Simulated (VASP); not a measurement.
# LaSi2 (I4_1/amd) in VASP: further runs

Runs on LaSi2. Level: PBEsol. Tasks: single point.

All numbers are computed with VASP 6.6.1; they aren't measurements. Logs are shortened: lines on timing, memory, paths and dates and some standing lists are left out, and cuts for length are marked.

### 1 The crystal as given

The structure is tetragonal, space group I4_1/amd (No. 141). Conventional cell: a = 4.257 Å, b = 4.257 Å, c = 13.897 Å, α = 90.00°, β = 90.00°, γ = 90.00°. La (site symmetry -4m2) is surrounded by 12 Si at 3.13 to 3.23 Å. Si (site symmetry 2mm) has 3 Si at 2.35 to 2.41 Å as nearest neighbours.

The cell is a database's computed one.

### 2 Single point, PBEsol

INCAR

```
PREC = Accurate ; ENCUT = 700
EDIFF = 1E-7 ; ISMEAR = 0
SIGMA = 0.1 ; LREAL = F
LASPH = T ; NELM = 80
ALGO = Normal ; ISIF = 2
LWAVE = F ; LCHARG = F
GGA = PS ; NBANDS = 28
```

KPOINTS

```
regular mesh
0
Gamma
  12 12 12
```

POSCAR

```
LaSi2
1.0
   -2.1286400000      2.1286400000      6.9484100000
    2.1286400000     -2.1286400000      6.9484100000
    2.1286400000      2.1286400000     -6.9484100000
La Si
2 4
Direct
    0.5000000000      0.5000000000      0.0000000000
    0.2500000000      0.7500000000      0.5000000000
    0.8345800000      0.3345800000      0.5000000000
    0.0845800000      0.0845800000      0.0000000000
    0.6654200000      0.1654200000      0.5000000000
    0.9154200000      0.9154200000      0.0000000000
```

Potentials or basis: VASP PAW PBE potentials, release 64 (La, Si).

Started as:

```
$ cat potpaw_PBE.64/La/POTCAR potpaw_PBE.64/Si/POTCAR > POTCAR
$ mpirun -np 1 vasp_std > vasp.out
```

OUTCAR:

```text
PREC = Accurate
   ENCUT = 700
   EDIFF = 1E-7
   ISMEAR = 0
   LREAL = F
   LASPH = T
   NELM = 80
   ISIF = 2
   GGA = PS

 ion  position               nearest neighbor table
   1  0.500  0.500  0.000-   5 3.13   3 3.13   5 3.13   3 3.13   6 3.23   4 3.23   4 3.23   4 3.23
                             6 3.23   6 3.23   4 3.23   6 3.23
   2  0.250  0.750  0.500-   6 3.13   4 3.13   6 3.13   4 3.13   5 3.23   3 3.23   3 3.23   3 3.23
                             5 3.23   3 3.23   5 3.23   5 3.23
   3  0.835  0.335  0.500-   5 2.35   6 2.41   6 2.41   1 3.13   1 3.13   2 3.23   2 3.23   2 3.23
                             2 3.23
   4  0.085  0.085  0.000-   6 2.35   5 2.41   5 2.41   2 3.13   2 3.13   1 3.23   1 3.23   1 3.23
                             1 3.23
   5  0.665  0.165  0.500-   3 2.35   4 2.41   4 2.41   1 3.13   1 3.13   2 3.23   2 3.23   2 3.23
                             2 3.23
   6  0.915  0.915  0.000-   4 2.35   3 2.41   3 2.41   2 3.13   2 3.13   1 3.23   1 3.23   1 3.23
                             1 3.23

  LATTYP: Found a body centered tetragonal cell.
 ALAT       =     4.2572800000
 C/A-ratio  =     3.2642485343

  Lattice vectors:

 A1 = (  -2.1286400000,   2.1286400000,   6.9484100000)
 A2 = (   2.1286400000,  -2.1286400000,   6.9484100000)
 A3 = (   2.1286400000,   2.1286400000,  -6.9484100000)

Analysis of symmetry for initial positions (statically):
=====================================================================
 Subroutine PRICEL returns:
 Original cell was already a primitive cell.

 Routine SETGRP: Setting up the symmetry group for a
 body centered tetragonal supercell.

 Subroutine GETGRP returns: Found 16 space group operations
 (whereof  8 operations were pure point group operations)
 out of a pool of 16 trial point group operations.

The static configuration has the point symmetry D_2d.
 The point group associated with its full space group is D_4h.

Analysis of symmetry for dynamics (positions and initial velocities):
=====================================================================
 Subroutine PRICEL returns:
 Original cell was already a primitive cell.

 Routine SETGRP: Setting up the symmetry group for a
 body centered tetragonal supercell.

 Subroutine GETGRP returns: Found 16 space group operations
 (whereof  8 operations were pure point group operations)
 out of a pool of 16 trial point group operations.

The dynamic configuration has the point symmetry D_2d.
 The point group associated with its full space group is D_4h.

 Subroutine INISYM returns: Found 16 space group operations
 (whereof  8 operations are pure point group operations),
 and found     1 'primitive' translations

[... 109 lines left out ...]
   ISYM   =      2    0-nonsym 1-usesym 2-fastsym
   POTIM  = 0.5000    time-step for ionic-motion
   TEBEG  =    0.0;   TEEND  =   0.0 temperature during run
   PSTRESS=    0.0 pullay stress
   NELECT =      38.0000    total number of electrons
   NUPDOWN=      -1.0000    fix difference up-down
   EMIN   =  10.00;   EMAX   =-10.00  energy-range for DOS
   EFERMI =   0.00;   METHOD = LEGACY
   ISMEAR =     0;   SIGMA  =   0.10  broadening in eV -4-tet -1-fermi 0-gaus
   EFERMI_NEDOS =   21; number of points for ismear=-14 and -15
   IALGO  =     38    algorithm
   IMIX   =      4    mixing-type and parameters
     AMIX     =   0.40;   BMIX     =  1.00
     AMIX_MAG =   1.60;   BMIX_MAG =  1.00
  volume/ion in A,a.u.               =      20.99       141.64
  Fermi-wavevector in a.u.,A,eV,Ry     =   1.098043  2.075001 16.404528  1.205699
  Thomas-Fermi vector in A             =   2.234414
   LORBIT       =      0    0 simple, 1 ext, 2 COOP (PROOUT), +10 PAW based schemes
   GGA     = PS    functional components
   LHFCALC =     F    Hartree Fock is set to
   AEXX    =    0.0000 exact exchange contribution
   IVDW    =     0    specifies the selected vdW correction
   LEPSILON=     F    determine dielectric tensor
   LRPA    =     F    only Hartree local field effects (RPA)
 non-spin polarized calculation
 Gauss-broadening in eV      SIGMA  =   0.10
  energy-cutoff  :      700.00
  volume of cell :      125.94
 maximum number of plane-waves:      5321
 NGX is ok and might be reduce to    70
   NGX = 33   NGY = 33   NGZ = 33

 number of electron      37.9999999 magnetization

 Free energy of the ion-electron system (eV)
  ---------------------------------------------------
  ext. energy  EPLUGINS =         0.00000000
  ---------------------------------------------------
  free energy    TOTEN  =       -38.05880462 eV

  energy without entropy =      -38.04391776  energy(sigma->0) =      -38.05136119

 E-fermi :   9.1087     XC(G=0): -10.5716

 val. band max:        9.0988159418   @ k =   0.1667   0.1667   0.1667
 cond. band min:       9.1101649901   @ k =  -0.2500  -0.3333   0.1667
 fundamental gap:      0.0113490483
 Fermi energy:         9.1086738579

 k-point     1 :       0.0000    0.0000    0.0000
  band No.  band energies     occupation
      1     -23.2757      2.00000
      2     -23.2174      2.00000
      3      -7.5786      2.00000
      4      -7.0096      2.00000
      5      -7.0096      2.00000
      6      -6.9898      2.00000
[... 733 lines left out ...]
     27      11.5409      0.00000
     28      11.5824      0.00000

 [... further k-points ...]

------------------------ aborting loop because EDIFF is reached ----------------------------------------

  FORCE on cell =-STRESS in cart. coord.  units (eV):
  Direction    XX          YY          ZZ          XY          YZ          ZX
  --------------------------------------------------------------------------------------
  -------------------------------------------------------------------------------------
  Total        0.0229356      0.0229356     -0.0131817      0.0000000      0.0000000      0.0000000
  in kB        0.2917906      0.2917906     -0.1677002      0.0000000      0.0000000      0.0000000
  external PRESSURE =       0.1386270 kB  Pullay stress =       0.0000000 kB

 VOLUME and BASIS-vectors are now :
 -----------------------------------------------------------------------------
  energy-cutoff  :      700.00
  volume of cell :      125.94
      direct lattice vectors                 reciprocal lattice vectors
    -2.128640000  2.128640000  6.948410000     0.000000000  0.234891762  0.071958909
     2.128640000 -2.128640000  6.948410000     0.234891762  0.000000000  0.071958909
     2.128640000  2.128640000 -6.948410000     0.234891762  0.234891762  0.000000000

 POSITION                                       TOTAL-FORCE (eV/Angst)
 -----------------------------------------------------------------------------------
      0.00000      0.00000      6.94841         0.000000      0.000000      0.000000
      2.12864      0.00000      3.47420         0.000000      0.000000      0.000000
      0.00000      2.12864      4.64960         0.000000      0.000000     -0.002894
      0.00000      0.00000      1.17539        -0.000000     -0.000000     -0.002894
      0.00000      2.12864      2.29881        -0.000000     -0.000000      0.002894
      0.00000      0.00000     12.72143         0.000000      0.000000      0.002894
 -----------------------------------------------------------------------------------
    total drift:                                0.000000      0.000000     -0.000000

  FREE ENERGIE OF THE ION-ELECTRON SYSTEM (eV)
  ---------------------------------------------------
  free  energy   TOTEN  =       -38.0588046243 eV

  energy  without entropy=      -38.0439177616  energy(sigma->0) =      -38.05136119
```

OSZICAR:

```text
N       E                     dE             d eps       ncg     rms          rms(c)
DAV:   1     0.382413271720E+03    0.38241E+03   -0.16299E+04  9144   0.214E+03
DAV:   2     0.253644749110E+02   -0.35705E+03   -0.34310E+03 12680   0.327E+02
DAV:   3    -0.336152301825E+02   -0.58980E+02   -0.57454E+02 14572   0.163E+02
DAV:   4    -0.378561846783E+02   -0.42410E+01   -0.42052E+01 17696   0.419E+01
DAV:   5    -0.381734528025E+02   -0.31727E+00   -0.31670E+00 14864   0.951E+00    0.787E+00
DAV:   6    -0.381213618198E+02    0.52091E-01   -0.77582E-01 17496   0.453E+00    0.434E+00
DAV:   7    -0.380556642550E+02    0.65698E-01   -0.11383E-01 15416   0.231E+00    0.623E-01
DAV:   8    -0.380565743937E+02   -0.91014E-03   -0.19064E-02 17224   0.939E-01    0.289E-01
DAV:   9    -0.380578811319E+02   -0.13067E-02   -0.41115E-03 14104   0.412E-01    0.109E-01
DAV:  10    -0.380585014054E+02   -0.62027E-03   -0.29987E-03 17888   0.303E-01    0.683E-02
DAV:  11    -0.380586623893E+02   -0.16098E-03   -0.34870E-04 16944   0.876E-02    0.502E-02
DAV:  12    -0.380587438758E+02   -0.81487E-04   -0.19657E-04 17328   0.786E-02    0.342E-02
DAV:  13    -0.380587960273E+02   -0.52151E-04   -0.18901E-04 14824   0.837E-02    0.815E-03
DAV:  14    -0.380588035109E+02   -0.74836E-05   -0.48699E-05 18240   0.391E-02    0.774E-03
DAV:  15    -0.380588043867E+02   -0.87581E-06   -0.37111E-06 14640   0.133E-02    0.453E-03
DAV:  16    -0.380588047215E+02   -0.33476E-06   -0.37233E-06 17968   0.118E-02    0.203E-03
DAV:  17    -0.380588045431E+02    0.17838E-06   -0.10571E-06 15008   0.653E-03    0.709E-04
DAV:  18    -0.380588046243E+02   -0.81172E-07   -0.15422E-07  9904   0.374E-03
   1 F= -.38058805E+02 E0= -.38051361E+02  d E =-.148869E-01
```

It took 64 min on 1 thread of Intel Xeon Platinum 8375C at 2.90GHz (Ice Lake), shared host; peak memory 1.3 GiB.

What came out:

- Free energy: -38.0588 eV
- Pressure: 0.0 GPa
- Band gap on the k mesh: none (metal or under the smearing width)

Forces on the atoms (eV/Å):
```
La   0.000  0.000  0.000
La   0.000  0.000  0.000
Si   0.000  0.000 -0.003
Si   0.000  0.000 -0.003
Si   0.000  0.000  0.003
Si   0.000  0.000  0.003
```

Caveat: the PAW data sets were made with another functional, which shifts forces and pressure a little.

### 3 Single point, PBEsol

INCAR, as its differences from that of step 2:

```diff
@@ -1,2 +1,2 @@
-PREC = Accurate ; ENCUT = 700
+PREC = Accurate ; ENCUT = 520
 EDIFF = 1E-7 ; ISMEAR = 0
```

KPOINTS

```
regular mesh
0
Gamma
  18 18 18
```

POSCAR is that of step 2.

Potentials or basis: VASP PAW PBE potentials, release 64 (La, Si).

Started as:

```
$ cat potpaw_PBE.64/La/POTCAR potpaw_PBE.64/Si/POTCAR > POTCAR
$ mpirun -np 1 vasp_std > vasp.out
```

It took 69 min on 1 thread of Intel Xeon Platinum 8375C at 2.90GHz (Ice Lake), shared host; peak memory 1.7 GiB.

Results (log left out):

```yaml
Free_energy: -38.0556 eV
Pressure: 0.0 GPa
Largest_force: 0.009 eV/Å
Band_gap_on_the_k_mesh: none (metal or under the smearing width)
```

Forces on the atoms (eV/Å):
```
La   0.000  0.000  0.000
La   0.000  0.000  0.000
Si   0.000  0.000  0.009
Si   0.000  0.000  0.009
Si   0.000  0.000 -0.009
Si   0.000  0.000 -0.009
```

Stress tensor (GPa, compression positive):
```
 0.04  0.00  0.00
 0.00  0.04  0.00
 0.00  0.00 -0.04
```

Levels at points of the mesh, in eV from the Fermi level:
| k point | band 16 | band 17 | band 18 | band 19 | band 20 | band 21 | band 22 | band 23 |
| --- | --- | --- | --- | --- | --- | --- | --- | --- |
| (0.00, 0.00, 0.00) | -2.28 | -2.28 | -0.88 | -0.83 | -0.02 | 0.72 | 1.26 | 1.26 |
| (0.50, 0.00, 0.00) | -2.14 | -1.60 | -1.01 | -1.01 | -0.69 | 0.64 | 1.28 | 1.92 |
| (0.50, 0.50, 0.00) | -2.79 | -1.86 | -1.86 | 0.69 | 0.69 | 1.90 | 1.90 | 2.37 |
| (0.50, 0.50, 0.50) | -2.37 | -2.32 | -2.32 | 0.35 | 0.35 | 1.05 | 1.05 | 1.76 |

Caveat: the PAW data sets were made with another functional, which shifts forces and pressure a little. The run has no spin-orbit coupling, so splittings on La are missing.

### 4 Single point, PBEsol

INCAR, as its differences from that of step 3:

```diff
@@ -2,3 +2,3 @@
 EDIFF = 1E-7 ; ISMEAR = 0
-SIGMA = 0.1 ; LREAL = F
+SIGMA = 0.5 ; LREAL = F
 LASPH = T ; NELM = 80
```

KPOINTS

```
regular mesh
0
Gamma
  12 12 12
```

POSCAR is that of step 3.

Started as:

```
$ cat potpaw_PBE.64/La/POTCAR potpaw_PBE.64/Si/POTCAR > POTCAR
$ mpirun -np 1 vasp_std > vasp.out
```

It took 24 min on 1 thread of Intel Xeon Platinum 8375C at 2.90GHz (Ice Lake), shared host; peak memory 0.84 GiB.

Results (log left out):

* Free energy: -38.2397 eV
* Pressure: 0.1 GPa
* Largest force: 0.017 eV/Å
* Band gap on the k mesh: none (metal or under the smearing width)

Forces on the atoms (eV/Å):
```
La   0.000  0.000  0.000
La   0.000  0.000  0.000
Si   0.000  0.000 -0.017
Si   0.000  0.000 -0.017
Si   0.000  0.000  0.017
Si   0.000  0.000  0.017
```

Stress tensor (GPa, compression positive):
```
-0.01  0.00  0.00
 0.00 -0.01  0.00
 0.00  0.00  0.37
```

Levels at points of the mesh, in eV from the Fermi level:
| k point | band 17 | band 18 | band 19 | band 20 | band 21 | band 22 |
| --- | --- | --- | --- | --- | --- | --- |
| (0.00, 0.00, 0.00) | -2.27 | -0.88 | -0.81 | -0.01 | 0.74 | 1.28 |
| (0.50, 0.00, 0.00) | -1.58 | -1.00 | -0.99 | -0.68 | 0.65 | 1.31 |
| (0.50, 0.50, 0.00) | -1.85 | -1.85 | 0.71 | 0.71 | 1.93 | 1.93 |
| (0.50, 0.50, 0.50) | -2.31 | -2.31 | 0.37 | 0.37 | 1.07 | 1.07 |

Caveat: the PAW data sets were made with another functional, which shifts forces and pressure a little.

### 5 Overview

```csv
k mesh,cutoff (eV),smearing,gap on the mesh (eV),pressure (GPa),largest force (eV/Å)
12 × 12 × 12,700,gaussian 0.1 eV,none,0.0,-
18 × 18 × 18,520,gaussian 0.1 eV,none,0.0,0.01
12 × 12 × 12,520,gaussian 0.5 eV,none,0.1,0.02
```

Alike in all rows: task single point; level PBEsol; potentials or basis VASP PAW PBE potentials, release 64 (La, Si); no spin polarisation; cell as given.

Every run on the cell as given and a fine mesh finds a metal.

Caveats: the PAW data sets were made with another functional, which shifts forces and pressure a little.

Absolute energies hang on the potentials; compare differences alone.
